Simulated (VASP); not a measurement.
# Mg15Au8 (a cell with a defect) in VASP: further runs

Runs on Mg15Au8 (a cell with a defect). Level: PBE. Tasks: single point.

All numbers are computed with VASP 6.6.1; they aren't measurements. Logs are shortened: lines on timing, memory, paths and dates and some standing lists are left out, and cuts for length are marked.

## Step 1: Starting point

The cell holds a defect, 23 atoms: a = 6.066 Å, b = 8.969 Å, c = 8.191 Å, α = 90.00°, β = 90.00°, γ = 90.00°.

## Step 2: Single point, PBE

Contents of INCAR:

```
  ALGO = Fast
  EDIFF = 1E-6
  ENCUT = 520
  GGA = PE
  ISIF = 2
  ISMEAR = 0
  LASPH = T
  LCHARG = F
  LREAL = Auto
  LWAVE = F
  NBANDS = 76
  NELM = 80
  PREC = Accurate
  SIGMA = 0.1
```

Contents of KPOINTS:

```
k-points
0
Gamma
  2 2 2
```

Contents of POSCAR:

```
Mg15Au8
1.0
    6.0662320000      0.0000000000      0.0000000000
    0.0000000000      8.9693720000      0.0000000000
    0.0000000000      0.0000000000      8.1914970000
Mg Au
15 8
Direct
    0.8292036968      0.1139074174      0.0591591500
    0.6873012770      0.3755577314      0.5752742142
    0.3247190348      0.1342473029      0.4384069237
    0.1680980879      0.3755599612      0.9357443456
    0.4597240923      0.1309062663      0.7918386590
    0.0309569433      0.3755580658      0.2872562854
    0.9570250528      0.0866042795      0.6862658925
    0.5337389009      0.3755465823      0.2062170077
    0.8292399631      0.6371841864      0.0591474306
    0.3246997477      0.6168706126      0.4384192535
    0.1844283239      0.8755514879      0.9378782657
    0.4597120585      0.6201948141      0.7918236435
    0.0334223947      0.8755349873      0.3245609441
    0.9570387351      0.6645568943      0.6862207238
    0.5309986496      0.8755624140      0.2376748719
    0.2786822199      0.1255319770      0.1129655544
    0.2034002326      0.3755573969      0.6133517475
    0.7683271922      0.1292627845      0.3849825008
    0.7234002920      0.3755474742      0.9015032295
    0.2787260692      0.6255867189      0.1129753206
    0.2973458648      0.8755625254      0.6100303766
    0.7683041137      0.6218391878      0.3849711475
    0.7061391651      0.8755469168      0.8716842599
```

Potentials or basis: VASP PAW PBE potentials, release 64 (Mg, Au).

On the command line:

```sh
> cat potpaw_PBE.64/Mg/POTCAR potpaw_PBE.64/Au/POTCAR > POTCAR
> mpirun -np 1 vasp_std > vasp.out
```

OUTCAR:

```text
EDIFF = 1E-6
   ENCUT = 520
   GGA = PE
   ISIF = 2
   ISMEAR = 0
   LASPH = T
   LREAL = Auto
   NELM = 80
   PREC = Accurate

 ion  position               nearest neighbor table
   1  0.829  0.114  0.059-  18 2.70  23 2.74  19 2.75  16 2.76   5 3.14  15 3.16   7 3.16   8 3.19
                            11 3.19   6 3.24   4 3.28  13 3.29  16 3.37
   2  0.687  0.376  0.575-  19 2.68  22 2.75  18 2.75  17 2.95  12 3.14   5 3.14  17 3.15   6 3.15
                             8 3.16   7 3.20  14 3.20   3 3.28  10 3.28
   3  0.325  0.134  0.438-  16 2.68  17 2.70  21 2.72  18 2.73   5 3.01   7 3.05  13 3.06   6 3.06
                            15 3.11   8 3.15   2 3.28  18 3.40
   4  0.168  0.376  0.936-  17 2.65  19 2.71  16 2.75  20 2.75   6 3.00  12 3.06   5 3.06   8 3.14
                             9 3.28   1 3.28  19 3.38   7 3.54  14 3.54
   5  0.460  0.131  0.792-  23 2.81  16 2.85  19 2.86  21 2.90   3 3.01   4 3.06  17 3.06  11 3.08
                             1 3.14   2 3.14   7 3.16   7 3.19
   6  0.031  0.376  0.287-  22 2.84  18 2.84  17 2.87   4 3.00  16 3.05  20 3.05  10 3.06   3 3.06
                             8 3.09   8 3.12   2 3.15   9 3.24   1 3.24
   7  0.957  0.087  0.686-  18 2.75  23 2.86  21 2.87   3 3.05  17 3.05  11 3.12   1 3.16   5 3.16
                             5 3.19   2 3.20  19 3.44   4 3.54  13 3.55
   8  0.534  0.376  0.206-  19 2.75  16 2.83  20 2.83  22 3.01  18 3.01   6 3.09   6 3.12   4 3.14
                             3 3.15  10 3.15   2 3.16   1 3.19   9 3.19
   9  0.829  0.637  0.059-  22 2.70  23 2.74  19 2.75  20 2.76  12 3.14  15 3.16  14 3.16   8 3.19
                            11 3.19   6 3.24   4 3.28  13 3.29  20 3.37
  10  0.325  0.617  0.438-  20 2.68  17 2.70  21 2.72  22 2.73  12 3.01  14 3.05  13 3.06   6 3.06
                            15 3.11   8 3.15   2 3.28  22 3.40
  11  0.184  0.876  0.938-  20 2.72  16 2.72  21 2.77  23 2.95   5 3.08  12 3.08  14 3.12   7 3.12
                             9 3.19   1 3.19  23 3.21  15 3.23  13 3.30
  12  0.460  0.620  0.792-  23 2.81  20 2.85  19 2.86  21 2.90  10 3.01   4 3.06  17 3.06  11 3.08
                             9 3.14   2 3.14  14 3.16  14 3.19
  13  0.033  0.876  0.325-  22 2.83  18 2.83  21 2.83  10 3.06   3 3.06  15 3.10  15 3.13  20 3.20
                            16 3.20   9 3.29   1 3.29  11 3.30  14 3.55   7 3.55
  14  0.957  0.665  0.686-  22 2.75  23 2.86  21 2.87  10 3.05  17 3.05  11 3.12   9 3.16  12 3.16
                            12 3.19   2 3.20  19 3.44   4 3.54  13 3.55
  15  0.531  0.876  0.238-  20 2.90  16 2.90  18 2.95  22 2.95  13 3.10   3 3.11  10 3.11  13 3.13
                             1 3.16   9 3.16  23 3.18  11 3.23  21 3.36
  16  0.279  0.126  0.113-   3 2.68  11 2.72   4 2.75   1 2.76   8 2.83   5 2.85  15 2.90   6 3.05
                            13 3.20   1 3.37
  17  0.203  0.376  0.613-   4 2.65  10 2.70   3 2.70   6 2.87   2 2.95   7 3.05  14 3.05  12 3.06
                             5 3.06   2 3.15
  18  0.768  0.129  0.385-   1 2.70   3 2.73   7 2.75   2 2.75  13 2.83   6 2.84  15 2.95   8 3.01
                             3 3.40
  19  0.723  0.376  0.902-   2 2.68   4 2.71   8 2.75   9 2.75   1 2.75   5 2.86  12 2.86   4 3.38
                             7 3.44  14 3.44
  20  0.279  0.626  0.113-  10 2.68  11 2.72   4 2.75   9 2.76   8 2.83  12 2.85  15 2.90   6 3.05
                            13 3.20   9 3.37
  21  0.297  0.876  0.610-  10 2.72   3 2.72  11 2.77  13 2.83  14 2.87   7 2.87   5 2.90  12 2.90
                            23 3.28  15 3.36
[... 193 lines left out ...]
   LHFCALC =     F    Hartree Fock is set to
   AEXX    =    0.0000 exact exchange contribution
   IVDW    =     0    specifies the selected vdW correction
   LEPSILON=     F    determine dielectric tensor
   LRPA    =     F    only Hartree local field effects (RPA)
 non-spin polarized calculation
 RMM-DIIS sequential band-by-band and
 Gauss-broadening in eV      SIGMA  =   0.10
  energy-cutoff  :      520.00
  volume of cell :      445.70
 maximum number of plane-waves:     12036
 NGX is ok and might be reduce to    48
   NGX = 23   NGY = 33   NGZ = 31

 number of electron     118.0000003 magnetization

 Free energy of the ion-electron system (eV)
  ---------------------------------------------------
  ext. energy  EPLUGINS =         0.00000000
  ---------------------------------------------------
  free energy    TOTEN  =       -60.14529113 eV

  energy without entropy =      -60.11676137  energy(sigma->0) =      -60.13102625

 E-fermi :   4.9294     XC(G=0):  -9.9750

 val. band max:        4.8817265811   @ k =   0.5000   0.5000   0.0000
 cond. band min:       4.9764671265   @ k =   0.5000   0.5000   0.0000
 fundamental gap:      0.0947405454
 Fermi energy:         4.9294171156

 k-point     1 :       0.0000    0.0000    0.0000
  band No.  band energies     occupation
      1      -3.1669      2.00000
      2      -1.4500      2.00000
      3      -1.3146      2.00000
      4      -1.1459      2.00000
      5      -0.9909      2.00000
      6      -0.7699      2.00000
[... 581 lines left out ...]
     70       8.0773      0.00000
     71       8.1875      0.00000
 [bands above 71 left out]

------------------------ aborting loop because EDIFF is reached ----------------------------------------

  FORCE on cell =-STRESS in cart. coord.  units (eV):
  Direction    XX          YY          ZZ          XY          YZ          ZX
  --------------------------------------------------------------------------------------
  -------------------------------------------------------------------------------------
  Total        1.2807468      1.4520137      8.6931658      0.0049302     -0.0028625      0.1018628
  in kB        4.6039389      5.2195971     31.2495821      0.0177228     -0.0102898      0.3661694
  external PRESSURE =      13.6910394 kB  Pullay stress =       0.0000000 kB

 VOLUME and BASIS-vectors are now :
 -----------------------------------------------------------------------------
  energy-cutoff  :      520.00
  volume of cell :      445.70
      direct lattice vectors                 reciprocal lattice vectors
     6.066232000  0.000000000  0.000000000     0.164846976  0.000000000  0.000000000
     0.000000000  8.969372000  0.000000000     0.000000000  0.111490526  0.000000000
     0.000000000  0.000000000  8.191497000     0.000000000  0.000000000  0.122077808

 POSITION                                       TOTAL-FORCE (eV/Angst)
 -----------------------------------------------------------------------------------
      5.03014      1.02168      0.48460         0.000966      0.001455      0.003214
      4.16933      3.36852      4.71236         0.001016     -0.000523     -0.000736
      1.96982      1.20411      3.59121         0.001189     -0.001363     -0.001206
      1.01972      3.36854      7.66515        -0.002713      0.000373      0.002078
      2.78879      1.17415      6.48634         0.000308     -0.001255      0.003453
      0.18779      3.36852      2.35306        -0.003006      0.000090      0.001772
[... 15 lines left out ...]
      4.66071      5.57751      3.15349         0.000183     -0.003257     -0.002107
      4.28360      7.85311      7.14040         0.005760     -0.000676      0.002918
 -----------------------------------------------------------------------------------
    total drift:                               -0.000751     -0.000365     -0.001971

  FREE ENERGIE OF THE ION-ELECTRON SYSTEM (eV)
  ---------------------------------------------------
  free  energy   TOTEN  =       -60.1452911332 eV

  energy  without entropy=      -60.1167613702  energy(sigma->0) =      -60.13102625
```

OSZICAR:

```text
N       E                     dE             d eps       ncg     rms          rms(c)
DAV:   1     0.532283353112E+03    0.53228E+03   -0.49267E+04  1216   0.133E+03
DAV:   2    -0.351901884006E+02   -0.56747E+03   -0.52665E+03  1388   0.231E+02
DAV:   3    -0.644001295780E+02   -0.29210E+02   -0.28644E+02  1388   0.459E+01
DAV:   4    -0.648065475975E+02   -0.40642E+00   -0.40535E+00  1408   0.577E+00
DAV:   5    -0.648121602265E+02   -0.56126E-02   -0.56088E-02  1368   0.730E-01    0.151E+01
RMM:   6    -0.604007586193E+02    0.44114E+01   -0.23963E+01  1217   0.153E+01    0.587E+00
RMM:   7    -0.602794182788E+02    0.12134E+00   -0.13852E+00  1289   0.316E+00    0.328E+00
RMM:   8    -0.601442526115E+02    0.13517E+00   -0.27821E-01  1274   0.151E+00    0.508E-01
RMM:   9    -0.601453411688E+02   -0.10886E-02   -0.45953E-02  1373   0.629E-01    0.396E-01
RMM:  10    -0.601454207366E+02   -0.79568E-04   -0.67375E-03  1420   0.235E-01    0.227E-01
RMM:  11    -0.601453229704E+02    0.97766E-04   -0.22577E-03  1354   0.122E-01    0.510E-02
RMM:  12    -0.601452833200E+02    0.39650E-04   -0.46522E-04  1367   0.637E-02    0.219E-02
RMM:  13    -0.601452921273E+02   -0.88074E-05   -0.12241E-04  1446   0.295E-02    0.123E-02
RMM:  14    -0.601452904998E+02    0.16275E-05   -0.22145E-05  1387   0.144E-02    0.388E-03
RMM:  15    -0.601452911332E+02   -0.63339E-06   -0.63527E-06  1101   0.688E-03
   1 F= -.60145291E+02 E0= -.60131026E+02  d E =-.285298E-01
```

Wall time 6.7 min (1 thread of Intel Xeon Platinum 8488C (Sapphire Rapids), shared host); peak memory 0.56 GiB.

What came out:

| Property | Result |
| --- | --- |
| Free energy | -60.1453 eV |
| Pressure | 1.4 GPa |
| Largest force | 0.013 eV/Å |
| Band gap on the k mesh | none (metal or under the smearing width) |

Forces on the atoms (eV/Å):
```
Mg   0.001  0.001  0.003
Mg   0.001 -0.001 -0.001
Mg   0.001 -0.001 -0.001
Mg  -0.003  0.000  0.002
Mg   0.000 -0.001  0.003
Mg  -0.003  0.000  0.002
Mg   0.000 -0.003 -0.004
Mg   0.001 -0.001 -0.005
Mg   0.001 -0.001  0.004
Mg   0.001  0.000 -0.002
Mg   0.004  0.000 -0.001
Mg   0.001  0.002  0.005
Mg   0.001  0.000  0.004
Mg   0.001  0.003 -0.002
Mg  -0.002 -0.001 -0.003
Au   0.000  0.002 -0.001
Au   0.002  0.000 -0.001
Au   0.002  0.003  0.000
Au  -0.003  0.001  0.002
Au  -0.001  0.000 -0.002
Au  -0.013 -0.001 -0.002
Au   0.000 -0.003 -0.002
Au   0.006 -0.001  0.003
```

Levels at points of the mesh, in eV from the Fermi level:
| k point | band 57 | band 58 | band 59 | band 60 | band 61 | band 62 |
| --- | --- | --- | --- | --- | --- | --- |
| (0.00, 0.00, 0.00) | -0.38 | -0.36 | -0.06 | 0.32 | 0.68 | 0.82 |
| (0.50, 0.00, 0.00) | -1.08 | -0.82 | 0.92 | 1.22 | 1.87 | 2.02 |
| (0.00, 0.50, 0.00) | -0.50 | -0.35 | -0.32 | 0.09 | 0.34 | 0.51 |
| (0.50, 0.50, 0.00) | -0.17 | -0.16 | -0.05 | 0.05 | 0.90 | 0.94 |
| (0.00, 0.00, 0.50) | -0.71 | -0.60 | -0.49 | -0.22 | 0.40 | 0.61 |
| (0.50, 0.00, 0.50) | 0.27 | 0.39 | 0.46 | 0.87 | 1.49 | 1.52 |
| (0.00, 0.50, 0.50) | -1.14 | -0.96 | -0.91 | -0.79 | 0.96 | 1.04 |
| (0.50, 0.50, 0.50) | -0.37 | -0.27 | -0.18 | -0.14 | -0.12 | 0.06 |

Caveat: the k mesh is coarse (spacing up to 0.52 Å⁻¹), so the values aren't converged. Spin-orbit coupling is left out, which matters for the levels of Au.

## Step 3: Single point, PBE

Contents of INCAR:

```
SYSTEM = Mg15Au8
ALGO = Fast
EDIFF = 1E-7
ENCUT = 520
GGA = PE
ISIF = 2
ISMEAR = 0
LASPH = .TRUE.
LCHARG = .FALSE.
LREAL = Auto
LWAVE = .FALSE.
NBANDS = 76
NELM = 60
PREC = Accurate
SIGMA = 0.1
```

Contents of KPOINTS:

```
k-points
0
G
  2 2 2
  0 0 0
```

Contents of POSCAR:

```
Mg15Au8
1.0
    6.0662320000      0.0000000000      0.0000000000
    0.0000000000      8.9693720000      0.0000000000
    0.0000000000      0.0000000000      8.1914970000
Mg Au
15 8
Direct
    0.8308528259      0.1158847018      0.0478132385
    0.7149977119      0.3649147343      0.5837469024
    0.3139713417      0.1329187818      0.4387902480
    0.1597782610      0.3749436415      0.9277483713
    0.4493344468      0.1306991170      0.7893286172
    0.0252685687      0.3759648948      0.2827521026
    0.9241453344      0.0404058389      0.6634674956
    0.5258753704      0.3749041739      0.2177031866
    0.8240215673      0.6356894329      0.0707327366
    0.3140259060      0.6206144644      0.4294017321
    0.1846780670      0.8758891927      0.9361989634
    0.4665167768      0.6182483010      0.7785360844
    0.0304859755      0.8757276429      0.3135650297
    0.9664953467      0.6546257642      0.6989238963
    0.5292426996      0.8769748874      0.2368131246
    0.2777841335      0.1274425902      0.1115643453
    0.2200107085      0.3799843512      0.6059867934
    0.7590408675      0.1288291979      0.3734551816
    0.7097986032      0.3795364937      0.9116787811
    0.2802879943      0.6240201655      0.1024570967
    0.2983026366      0.8731722801      0.6068608705
    0.7644158680      0.6233232382      0.4000172374
    0.6939920860      0.8698731639      0.8818434530
```

Potentials or basis: VASP PAW PBE potentials, release 64 (Mg, Au).

On the command line:

```sh
> cat potpaw_PBE.64/Mg/POTCAR potpaw_PBE.64/Au/POTCAR > POTCAR
> mpirun -np 1 vasp_std > vasp.out
```

Run time: 6.5 min. Hardware: 1 thread of Intel Xeon Platinum 8488C (Sapphire Rapids), shared host; peak memory 0.56 GiB.

It converged, with:

```
Free energy            : -60.0711 eV
Pressure               : 1.4 GPa
Largest force          : 0.107 eV/Å
Band gap on the k mesh : none (metal or under the smearing width)
```

Forces on the atoms (eV/Å):
```
Mg  -0.001 -0.019  0.026
Mg  -0.017  0.036 -0.024
Mg   0.015 -0.018  0.012
Mg  -0.003  0.011  0.007
Mg  -0.004 -0.007  0.012
Mg  -0.001 -0.012 -0.001
Mg   0.066  0.077  0.035
Mg   0.014  0.004 -0.020
Mg  -0.004 -0.007 -0.013
Mg   0.006 -0.015  0.005
Mg   0.010 -0.005 -0.015
Mg  -0.004 -0.016  0.019
Mg  -0.008  0.014  0.042
Mg  -0.021  0.035 -0.034
Mg   0.002  0.000 -0.017
Au  -0.029  0.000  0.007
Au  -0.029 -0.029 -0.001
Au   0.025 -0.007  0.006
Au  -0.002 -0.010 -0.013
Au  -0.002 -0.018  0.011
Au  -0.020 -0.006  0.003
Au  -0.003 -0.016 -0.011
Au   0.010  0.010 -0.036
```

Stress tensor (GPa, compression positive):
```
 0.22 -0.04 -0.10
-0.04  1.09  0.04
-0.10  0.04  2.81
```

Levels at points of the mesh, in eV from the Fermi level:
```csv
k point,band 56,band 57,band 58,band 59,band 60,band 61,band 62,band 63
"(0.00, 0.00, 0.00)",-0.58,-0.40,-0.31,-0.08,0.40,0.75,0.80,0.85
"(0.50, 0.00, 0.00)",-1.24,-1.04,-0.88,0.92,1.27,1.85,2.06,2.33
"(0.00, 0.50, 0.00)",-0.49,-0.45,-0.37,-0.31,0.01,0.30,0.50,0.71
"(0.50, 0.50, 0.00)",-1.20,-0.15,-0.10,-0.05,0.09,0.87,0.95,1.12
"(0.00, 0.00, 0.50)",-1.01,-0.72,-0.66,-0.42,-0.21,0.39,0.66,1.05
"(0.50, 0.00, 0.50)",-0.86,0.31,0.42,0.60,0.84,1.49,1.54,1.69
"(0.00, 0.50, 0.50)",-1.22,-1.10,-1.00,-0.90,-0.87,1.02,1.05,1.13
"(0.50, 0.50, 0.50)",-1.17,-0.29,-0.23,-0.18,-0.11,-0.03,0.04,0.22
```

Caveat: the k mesh is coarse (spacing up to 0.52 Å⁻¹), so the values aren't converged.

## Step 4: Single point, PBE

Contents of INCAR:

```
PREC = Accurate
ENCUT = 520
EDIFF = 1E-7
ISMEAR = 0
SIGMA = 0.1
LREAL = Auto
LASPH = True
NELM = 60
ALGO = Fast
ISIF = 2
LWAVE = False
LCHARG = True
GGA = PE
LELF = True
LVHAR = True
NBANDS = 76
```

Contents of KPOINTS:

```
regular mesh
0
Gamma
  2 2 2
```

Contents of POSCAR:

```
Mg15Au8
1.0
    6.0662320000      0.0000000000      0.0000000000
    0.0000000000      8.9693720000      0.0000000000
    0.0000000000      0.0000000000      8.1914970000
Mg Au
15 8
Direct
    0.8294695950      0.1170259189      0.0405325180
    0.7386146788      0.3556174278      0.5896109099
    0.3018081076      0.1300766653      0.4420148112
    0.1560517303      0.3739403383      0.9217958573
    0.4462870856      0.1304170459      0.7891307291
    0.0207034614      0.3752506864      0.2805112423
    0.8802269679     -0.0073645067      0.6397811047
    0.5221005395      0.3748767472      0.2272383180
    0.8216756299      0.6326903377      0.0797631984
    0.3016608992      0.6249348338      0.4197218164
    0.1789530964      0.8775691319      0.9310632721
    0.4774148104      0.6170976073      0.7640683992
    0.0271008428      0.8776383675      0.3007872676
    0.9752160814      0.6437146324      0.7084459654
    0.5288676727      0.8781721842      0.2372115866
    0.2740360079      0.1280877859      0.1122936381
    0.2344074542      0.3835531629      0.5993690775
    0.7531934156      0.1288491547      0.3662549104
    0.7005098058      0.3819693285      0.9175575600
    0.2851874112      0.6238074416      0.0894764412
    0.2953917687      0.8717865643      0.6059014610
    0.7597269607      0.6270386600      0.4136315987
    0.6834105586      0.8646468225      0.8942568129
```

On the command line:

```sh
> cat potpaw_PBE.64/Mg/POTCAR potpaw_PBE.64/Au/POTCAR > POTCAR
> mpirun -np 1 vasp_std > vasp.out
```

Wall time 14 min (1 thread of Intel Xeon Platinum 8488C (Sapphire Rapids), shared host); peak memory 0.56 GiB.

The run converged. Its results:

```yaml
Free_energy: -60.0184 eV
Pressure: 1.3 GPa
Largest_force: 0.021 eV/Å
Band_gap_on_the_k_mesh: none (metal or under the smearing width)
```

Forces on the atoms (eV/Å):
```
Mg  -0.005  0.004  0.001
Mg   0.009  0.002 -0.002
Mg   0.014  0.003 -0.001
Mg   0.001 -0.008  0.005
Mg   0.000  0.003  0.011
Mg  -0.001 -0.013 -0.006
Mg  -0.005  0.000  0.000
Mg  -0.002  0.000  0.004
Mg   0.006 -0.004  0.003
Mg  -0.016  0.001 -0.009
Mg   0.004  0.000  0.005
Mg   0.000  0.006  0.002
Mg   0.001  0.019  0.008
Mg   0.005  0.010 -0.003
Mg  -0.009 -0.001 -0.008
Au  -0.007 -0.002  0.001
Au   0.004  0.001  0.001
Au   0.009 -0.004  0.008
Au  -0.002 -0.003 -0.009
Au   0.004 -0.001  0.001
Au  -0.017 -0.009  0.004
Au  -0.004 -0.013 -0.009
Au   0.011  0.009 -0.005
```

Stress tensor (GPa, compression positive):
```
-0.09 -0.11 -0.09
-0.11  1.50 -0.02
-0.09 -0.02  2.36
```

Levels at points of the mesh, in eV from the Fermi level:
| k point | band 56 | band 57 | band 58 | band 59 | band 60 | band 61 | band 62 | band 63 |
| --- | --- | --- | --- | --- | --- | --- | --- | --- |
| (0.00, 0.00, 0.00) | -0.54 | -0.44 | -0.26 | -0.14 | 0.50 | 0.75 | 0.84 | 0.88 |
| (0.50, 0.00, 0.00) | -1.23 | -1.01 | -0.93 | 0.91 | 1.30 | 1.84 | 2.12 | 2.29 |
| (0.00, 0.50, 0.00) | -0.44 | -0.41 | -0.36 | -0.27 | -0.11 | 0.22 | 0.54 | 0.71 |
| (0.50, 0.50, 0.00) | -1.11 | -0.12 | -0.07 | -0.02 | 0.14 | 0.85 | 0.96 | 1.01 |
| (0.00, 0.00, 0.50) | -1.01 | -0.75 | -0.65 | -0.34 | -0.22 | 0.39 | 0.70 | 1.02 |
| (0.50, 0.00, 0.50) | -0.87 | 0.36 | 0.44 | 0.76 | 0.78 | 1.51 | 1.58 | 1.74 |
| (0.00, 0.50, 0.50) | -1.30 | -1.05 | -1.04 | -0.91 | -0.86 | 1.03 | 1.09 | 1.20 |
| (0.50, 0.50, 0.50) | -1.16 | -0.25 | -0.18 | -0.15 | -0.08 | -0.05 | 0.12 | 0.23 |

Caveat: the k mesh is coarse (spacing up to 0.52 Å⁻¹), so the values aren't converged.

(Continued in part 2 of 2.)
